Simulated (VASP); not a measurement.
# HfOs (Pm-3m) in VASP: a series of runs

Runs on HfOs. Level: PBEsol. Tasks: single point.

Everything below comes from runs of VASP 6.6.1. Logs are shortened: lines on timing, memory, paths and dates and some standing lists are left out, and cuts for length are marked.

## 1. The cell of the first run

The structure is cubic, space group Pm-3m (No. 221). Conventional cell: a = 3.224 Å, b = 3.224 Å, c = 3.224 Å, α = 90.00°, β = 90.00°, γ = 90.00°. Hf (site symmetry m-3m) has 8 Os at 2.79 Å and 6 Hf at 3.22 Å within 3.7 Å. Os (site symmetry m-3m) has 8 Hf at 2.79 Å and 6 Os at 3.22 Å within 3.7 Å.

## 2. Single point, PBEsol

Input file INCAR:

```
SYSTEM = HfOs
ALGO = Normal ; EDIFF = 1E-7
ENCUT = 520 ; GGA = PS
ISIF = 2 ; ISMEAR = -1
LASPH = .TRUE. ; LCHARG = .FALSE.
LREAL = .FALSE. ; LWAVE = .FALSE.
NBANDS = 16 ; NELM = 80
PREC = Accurate ; SIGMA = 0.08
```

Input file KPOINTS:

```
k-points
0
G
  12 12 12
  0 0 0
```

Input file POSCAR:

```
HfOs
1.0
    3.2235060482      0.0000000000      0.0000000000
    0.0000000000      3.2235060482      0.0000000000
    0.0000000000      0.0000000000      3.2235060482
Hf Os
1 1
Direct
    0.0000000000      0.0000000000      0.0000000000
    0.5000000000      0.5000000000      0.5000000000
```

Potentials or basis: VASP PAW PBE potentials, release 64 (Hf_pv, Os).

Launch:

```
$ cat potpaw_PBE.64/Hf_pv/POTCAR potpaw_PBE.64/Os/POTCAR > POTCAR
$ mpirun -np 1 vasp_std > vasp.out
```

OUTCAR:

```text
SYSTEM = HfOs
   EDIFF = 1E-7
   ENCUT = 520
   GGA = PS
   ISIF = 2
   ISMEAR = -1
   LASPH = .TRUE.
   LREAL = .FALSE.
   NELM = 80
   PREC = Accurate

 ion  position               nearest neighbor table
   1  0.000  0.000  0.000-   2 2.79   2 2.79   2 2.79   2 2.79   2 2.79   2 2.79   2 2.79   2 2.79

   2  0.500  0.500  0.500-   1 2.79   1 2.79   1 2.79   1 2.79   1 2.79   1 2.79   1 2.79   1 2.79

  LATTYP: Found a simple cubic cell.
 ALAT       =     3.2235060482

  Lattice vectors:

 A1 = (   3.2235060482,   0.0000000000,   0.0000000000)
 A2 = (   0.0000000000,   3.2235060482,   0.0000000000)
 A3 = (   0.0000000000,   0.0000000000,   3.2235060482)

Analysis of symmetry for initial positions (statically):
=====================================================================
 Subroutine PRICEL returns:
 Original cell was already a primitive cell.

 Routine SETGRP: Setting up the symmetry group for a
 simple cubic supercell.

 Subroutine GETGRP returns: Found 48 space group operations
 (whereof 48 operations were pure point group operations)
 out of a pool of 48 trial point group operations.

The static configuration has the point symmetry O_h .

Analysis of symmetry for dynamics (positions and initial velocities):
=====================================================================
 Subroutine PRICEL returns:
 Original cell was already a primitive cell.

 Routine SETGRP: Setting up the symmetry group for a
 simple cubic supercell.

 Subroutine GETGRP returns: Found 48 space group operations
 (whereof 48 operations were pure point group operations)
 out of a pool of 48 trial point group operations.

The dynamic configuration has the point symmetry O_h .

 Subroutine INISYM returns: Found 48 space group operations
 (whereof 48 operations are pure point group operations),
 and found     1 'primitive' translations

----------------------------------------------------------------------------------------

                                     Primitive cell

  volume of cell :      33.4954

  direct lattice vectors                    reciprocal lattice vectors
     3.223506048  0.000000000  0.000000000     0.310221227  0.000000000  0.000000000
     0.000000000  3.223506048  0.000000000     0.000000000  0.310221227  0.000000000
     0.000000000  0.000000000  3.223506048     0.000000000  0.000000000  0.310221227

  length of vectors
     3.223506048  3.223506048  3.223506048     0.310221227  0.310221227  0.310221227

  position of ions in fractional coordinates (direct lattice)
     0.000000000  0.000000000  0.000000000
     0.500000000  0.500000000  0.500000000

  ion indices of the primitive-cell ions
   primitive index   ion index
                 1           1
                 2           2

----------------------------------------------------------------------------------------

 KPOINTS: k-points

Automatic generation of k-mesh.
 Grid dimensions read from file:
 generate k-points for:   12   12   12

 Generating k-lattice:

  Cartesian coordinates                     Fractional coordinates (reciprocal lattice)
     0.025851769  0.000000000  0.000000000     0.083333333  0.000000000  0.000000000
     0.000000000  0.025851769  0.000000000     0.000000000  0.083333333  0.000000000
     0.000000000  0.000000000  0.025851769     0.000000000  0.000000000  0.083333333

  Length of vectors
     0.025851769  0.025851769  0.025851769

  Shift w.r.t. Gamma in fractional coordinates (k-lattice)
     0.000000000  0.000000000  0.000000000

 Subroutine IBZKPT returns following result:
 ===========================================

 Found     84 irreducible k-points:

 Following reciprocal coordinates:
            Coordinates               Weight
  0.000000  0.000000  0.000000      1.000000
  0.083333  0.000000  0.000000      6.000000
  0.166667  0.000000  0.000000      6.000000
  0.250000  0.000000  0.000000      6.000000
  0.333333  0.000000  0.000000      6.000000
  0.416667  0.000000  0.000000      6.000000
[... 16 lines left out ...]
  0.333333  0.333333  0.000000     12.000000
  0.416667  0.333333  0.000000     24.000000
 [... further k-points ...]
   k-points           NKPTS =     84   k-points in BZ     NKDIM =     84   number of bands    NBANDS=     16
   number of dos      NEDOS =    301   number of ions     NIONS =      2
   total plane-waves  NPLWV =  13824
   dimension x,y,z NGX =    24 NGY =   24 NGZ =   24
   dimension x,y,z NGXF=    48 NGYF=   48 NGZF=   48
   ions per type =               1   1
   NGX,Y,Z   is equivalent  to a cutoff of  12.38, 12.38, 12.38 a.u.
   NGXF,Y,Z  is equivalent  to a cutoff of  24.76, 24.76, 24.76 a.u.
 SYSTEM =  HfOs
   PREC   = accura    normal or accurate (medium, high low for compatibility)
   ISTART =      0    job   : 0-new  1-cont  2-samecut
   ICHARG =      2    charge: 1-file 2-atom 10-const
   ISPIN  =      1    spin polarized calculation?
   LNONCOLLINEAR =      F non collinear calculations
   LSORBIT =      F    spin-orbit coupling
   LASPH  =      T    aspherical Exc in radial PAW
   ENCUT  =  520.0 eV  38.22 Ry    6.18 a.u.   5.99  5.99  5.99*2*pi/ulx,y,z
   NELM   =     80;   NELMIN=  2; NELMDL= -5     # of ELM steps
   EDIFF  = 0.1E-06   stopping-criterion for ELM
   LREAL  =      F    real-space projection
   EDIFFG = 0.1E-05   stopping-criterion for IOM
   NSW    =      0    number of steps for IOM
   IBRION =     -1    ionic relax: 0-MD 1-quasi-New 2-CG
   NFREE  =      0    steps in history (QN), initial steepest desc. (CG)
   ISIF   =      2    stress and relaxation
   ISYM   =      2    0-nonsym 1-usesym 2-fastsym
   POTIM  = 0.5000    time-step for ionic-motion
   TEBEG  =    0.0;   TEEND  =   0.0 temperature during run
   PSTRESS=    0.0 pullay stress
   NELECT =      18.0000    total number of electrons
   NUPDOWN=      -1.0000    fix difference up-down
   EMIN   =  10.00;   EMAX   =-10.00  energy-range for DOS
   EFERMI =   0.00;   METHOD = LEGACY
   ISMEAR =    -1;   SIGMA  =   0.08  broadening in eV -4-tet -1-fermi 0-gaus
   EFERMI_NEDOS =   21; number of points for ismear=-14 and -15
   IALGO  =     38    algorithm
   IMIX   =      4    mixing-type and parameters
     AMIX     =   0.40;   BMIX     =  1.00
     AMIX_MAG =   1.60;   BMIX_MAG =  1.00
  volume/ion in A,a.u.               =      16.75       113.02
  Fermi-wavevector in a.u.,A,eV,Ry     =   1.330977  2.515182 24.102713  1.771499
  Thomas-Fermi vector in A             =   2.460023
   LORBIT       =      0    0 simple, 1 ext, 2 COOP (PROOUT), +10 PAW based schemes
   GGA     = PS    functional components
   LHFCALC =     F    Hartree Fock is set to
   AEXX    =    0.0000 exact exchange contribution
   IVDW    =     0    specifies the selected vdW correction
   LEPSILON=     F    determine dielectric tensor
   LRPA    =     F    only Hartree local field effects (RPA)
 non-spin polarized calculation
  energy-cutoff  :      520.00
  volume of cell :       33.50
 maximum number of plane-waves:       922
 NGX is ok and might be reduce to    24
   NGX = 11   NGY = 11   NGZ = 11

 number of electron      18.0000001 magnetization

 Free energy of the ion-electron system (eV)
  ---------------------------------------------------
  ext. energy  EPLUGINS =         0.00000000
  ---------------------------------------------------
  free energy    TOTEN  =       -24.15042198 eV

  energy without entropy =      -24.14581568  energy(sigma->0) =      -24.14811883

 E-fermi :   7.0652     XC(G=0): -12.9481

 val. band max:        6.9180790661   @ k =   0.5000   0.0833   0.0833
 cond. band min:       7.1261513702   @ k =   0.4167   0.0833   0.0833
 fundamental gap:      0.2080723041
 Fermi energy:         7.0651672438

 k-point     1 :       0.0000    0.0000    0.0000
  band No.  band energies     occupation
      1     -23.1578      2.00000
      2     -23.1578      2.00000
      3     -23.1578      2.00000
      4      -2.0262      2.00000
      5       1.6533      2.00000
      6       1.6533      2.00000
[... 8 lines left out ...]
     15      15.2730      0.00000
     16      15.2730      0.00000

 k-point     2 :       0.0833    0.0000    0.0000
  band No.  band energies     occupation
      1     -23.1878      2.00000
      2     -23.1568      2.00000
      3     -23.1568      2.00000
      4      -1.8630      2.00000
      5       1.7283      2.00000
      6       1.7756      2.00000
[... 8 lines left out ...]
     15      14.7075      0.00000
     16      16.2973      0.00000

 k-point     3 :       0.1667    0.0000    0.0000
  band No.  band energies     occupation
      1     -23.2688      2.00000
      2     -23.1538      2.00000
      3     -23.1538      2.00000
      4      -1.3881      2.00000
      5       1.9496      2.00000
      6       2.1096      2.00000
[... 8 lines left out ...]
     15      13.5467      0.00000
     16      18.0515      0.00000

 k-point     4 :       0.2500    0.0000    0.0000
  band No.  band energies     occupation
      1     -23.3773      2.00000
      2     -23.1498      2.00000
      3     -23.1498      2.00000
      4      -0.6452      2.00000
      5       2.3025      2.00000
      6       2.5484      2.00000
[... 8 lines left out ...]
     15      12.6596      0.00000
     16      19.9900      0.00000

 k-point     5 :       0.3333    0.0000    0.0000
  band No.  band energies     occupation
      1     -23.4837      2.00000
      2     -23.1458      2.00000
      3     -23.1458      2.00000
      4       0.2915      2.00000
      5       2.7515      2.00000
      6       2.8933      2.00000
[... 8 lines left out ...]
     15      12.6323      0.00000
     16      20.1654      0.00000

 k-point     6 :       0.4167    0.0000    0.0000
  band No.  band energies     occupation
      1     -23.5602      2.00000
      2     -23.1429      2.00000
      3     -23.1429      2.00000
      4       1.2981      2.00000
      5       2.8806      2.00000
      6       3.2022      2.00000
[... 8 lines left out ...]
     15      13.0761      0.00000
     16      20.1635      0.00000

 k-point     7 :       0.5000    0.0000    0.0000
  band No.  band energies     occupation
      1     -23.5879      2.00000
      2     -23.1418      2.00000
      3     -23.1418      2.00000
      4       1.9972      2.00000
      5       2.5484      2.00000
      6       3.4212      2.00000
[... 8 lines left out ...]
     15      13.3314      0.00000
     16      20.1624      0.00000

 k-point     8 :       0.0833    0.0833    0.0000
  band No.  band energies     occupation
      1     -23.1911      2.00000
      2     -23.1816      2.00000
      3     -23.1555      2.00000
      4      -1.7040      2.00000
      5       1.8221      2.00000
      6       1.8768      2.00000
[... 8 lines left out ...]
     15      15.2319      0.00000
     16      16.0856      0.00000

 k-point     9 :       0.1667    0.0833    0.0000
  band No.  band energies     occupation
      1     -23.2671      2.00000
      2     -23.1816      2.00000
      3     -23.1523      2.00000
      4      -1.2423      2.00000
      5       2.0399      2.00000
      6       2.2057      2.00000
[... 8 lines left out ...]
     15      14.2747      0.00000
     16      17.4455      0.00000
[... 172 lines left out ...]
 k-point    19 :       0.2500    0.2500    0.0000
  band No.  band energies     occupation
      1     -23.3683      2.00000
      2     -23.3315      2.00000
      3     -23.1346      2.00000
      4       0.3116      2.00000
      5       2.5266      2.00000
      6       3.5523      2.00000
[... 8 lines left out ...]
     15      14.5202      0.00000
     16      17.2981      0.00000

 k-point    20 :       0.3333    0.2500    0.0000
  band No.  band energies     occupation
      1     -23.4494      2.00000
      2     -23.3340      2.00000
      3     -23.1270      2.00000
      4       0.8568      2.00000
      5       2.4667      2.00000
      6       4.0747      2.00000
[... 8 lines left out ...]
     15      13.9199      0.00000
     16      17.9631      0.00000

 k-point    21 :       0.4167    0.2500    0.0000
  band No.  band energies     occupation
      1     -23.5178      2.00000
      2     -23.3258      2.00000
      3     -23.1214      2.00000
      4       1.3623      2.00000
      5       2.2515      2.00000
      6       4.3097      2.00000
[... 8 lines left out ...]
     15      13.5397      0.00000
     16      18.7240      0.00000

 k-point    22 :       0.5000    0.2500    0.0000
  band No.  band energies     occupation
      1     -23.5428      2.00000
      2     -23.3226      2.00000
      3     -23.1193      2.00000
      4       1.6795      2.00000
      5       2.0223      2.00000
      6       4.3753      2.00000
[... 8 lines left out ...]
     15      13.4882      0.00000
     16      19.0826      0.00000

 k-point    23 :       0.3333    0.3333    0.0000
  band No.  band energies     occupation
      1     -23.4426      2.00000
      2     -23.4154      2.00000
      3     -23.1175      2.00000
      4       1.0818      2.00000
      5       2.1755      2.00000
      6       4.0707      2.00000
[... 8 lines left out ...]
     15      13.8287      0.00000
     16      17.7219      0.00000

 k-point    24 :       0.4167    0.3333    0.0000
  band No.  band energies     occupation
      1     -23.4967      2.00000
      2     -23.4149      2.00000
      3     -23.1106      2.00000
      4       1.2679      2.00000
      5       1.8758      2.00000
      6       3.9652      2.00000
[... 8 lines left out ...]
     15      13.5293      0.00000
     16      18.0522      0.00000

 [... further k-points ...]
[... 5 lines left out ...]
  --------------------------------------------------------------------------------------
  -------------------------------------------------------------------------------------
  Total       -0.1958703     -0.1958703     -0.1958703      0.0000000      0.0000000     -0.0000000
  in kB       -9.3690094     -9.3690094     -9.3690094      0.0000000      0.0000000     -0.0000000
  external PRESSURE =      -9.3690094 kB  Pullay stress =       0.0000000 kB

 VOLUME and BASIS-vectors are now :
 -----------------------------------------------------------------------------
  energy-cutoff  :      520.00
  volume of cell :       33.50
      direct lattice vectors                 reciprocal lattice vectors
     3.223506048  0.000000000  0.000000000     0.310221227  0.000000000  0.000000000
     0.000000000  3.223506048  0.000000000     0.000000000  0.310221227  0.000000000
     0.000000000  0.000000000  3.223506048     0.000000000  0.000000000  0.310221227

 POSITION                                       TOTAL-FORCE (eV/Angst)
 -----------------------------------------------------------------------------------
      0.00000      0.00000      0.00000         0.000000      0.000000      0.000000
      1.61175      1.61175      1.61175         0.000000      0.000000      0.000000
 -----------------------------------------------------------------------------------
    total drift:                                0.000000      0.000000     -0.000000

  FREE ENERGIE OF THE ION-ELECTRON SYSTEM (eV)
  ---------------------------------------------------
  free  energy   TOTEN  =       -24.1504219842 eV

  energy  without entropy=      -24.1458156763  energy(sigma->0) =      -24.14811883
```

Wall time 39 s (1 thread of Intel Xeon Platinum 8375C at 2.90GHz (Ice Lake), shared host); peak memory 0.17 GiB.

What came out:

- Free energy: -24.1504 eV
- Pressure: -0.9 GPa
- Band gap on the k mesh: zero (bands 9 and 10 overlap by 1.38 eV)

Levels at points of the mesh, in eV from the Fermi level:
| k point | band 6 | band 7 | band 8 | band 9 | band 10 | band 11 | band 12 | band 13 |
| --- | --- | --- | --- | --- | --- | --- | --- | --- |
| (0.00, 0.00, 0.00) | -5.41 | -1.58 | -1.58 | -1.58 | 2.56 | 2.56 | 6.20 | 6.20 |
| (0.50, 0.00, 0.00) | -3.64 | -1.76 | -1.76 | -0.97 | -0.65 | 1.11 | 1.39 | 1.39 |
| (0.50, 0.50, 0.00) | -3.40 | -3.40 | 0.56 | 0.73 | 0.92 | 0.92 | 3.36 | 6.23 |
| (0.50, 0.50, 0.50) | -3.19 | -2.07 | -2.07 | -2.07 | 0.66 | 0.66 | 4.31 | 6.46 |

Caveat: the PAW data sets were made with another functional, which shifts forces and pressure a little; spin-orbit coupling is left out, which moves the levels of the heavy elements.

## 3. Single point, PBEsol

Input file INCAR:

```
PREC = Accurate ; ENCUT = 520
EDIFF = 1E-6 ; ISMEAR = -1
SIGMA = 0.08 ; LREAL = False
LASPH = True ; NELM = 80
ALGO = Normal ; ISIF = 2
LWAVE = False ; LCHARG = False
GGA = PS ; NBANDS = 16
```

Input file KPOINTS:

```
Automatic mesh
0
Gamma
  12 12 12
```

POSCAR is that of step 2.

Potentials or basis: VASP PAW PBE potentials, release 64 (Hf_pv, Os).

Launch:

```
$ cat potpaw_PBE.64/Hf_pv/POTCAR potpaw_PBE.64/Os/POTCAR > POTCAR
$ mpirun -np 1 vasp_std > vasp.out
```

Wall time 35 s (1 thread of Intel Xeon Platinum 8375C at 2.90GHz (Ice Lake), shared host); peak memory 0.17 GiB.

The run converged. Its results:

* Free energy: -24.1504 eV
* Pressure: -0.9 GPa
* Band gap on the k mesh: zero (bands 9 and 10 overlap by 1.38 eV)

Levels at points of the mesh, in eV from the Fermi level:
```tsv
k point	band 5	band 6	band 7	band 8	band 9	band 10	band 11	band 12	band 13	band 14
(0.00, 0.00, 0.00)	-5.41	-5.41	-1.58	-1.58	-1.58	2.56	2.56	6.20	6.20	6.20
(0.50, 0.00, 0.00)	-4.52	-3.64	-1.76	-1.76	-0.97	-0.65	1.11	1.39	1.39	4.22
(0.50, 0.50, 0.00)	-5.66	-3.40	-3.40	0.56	0.73	0.92	0.92	3.36	6.23	6.54
(0.50, 0.50, 0.50)	-3.19	-3.19	-2.07	-2.07	-2.07	0.66	0.66	4.31	6.46	6.46
```

Caveat: the PAW data sets were made with another functional, which shifts forces and pressure a little; spin-orbit coupling is left out, which moves the levels of the heavy elements.
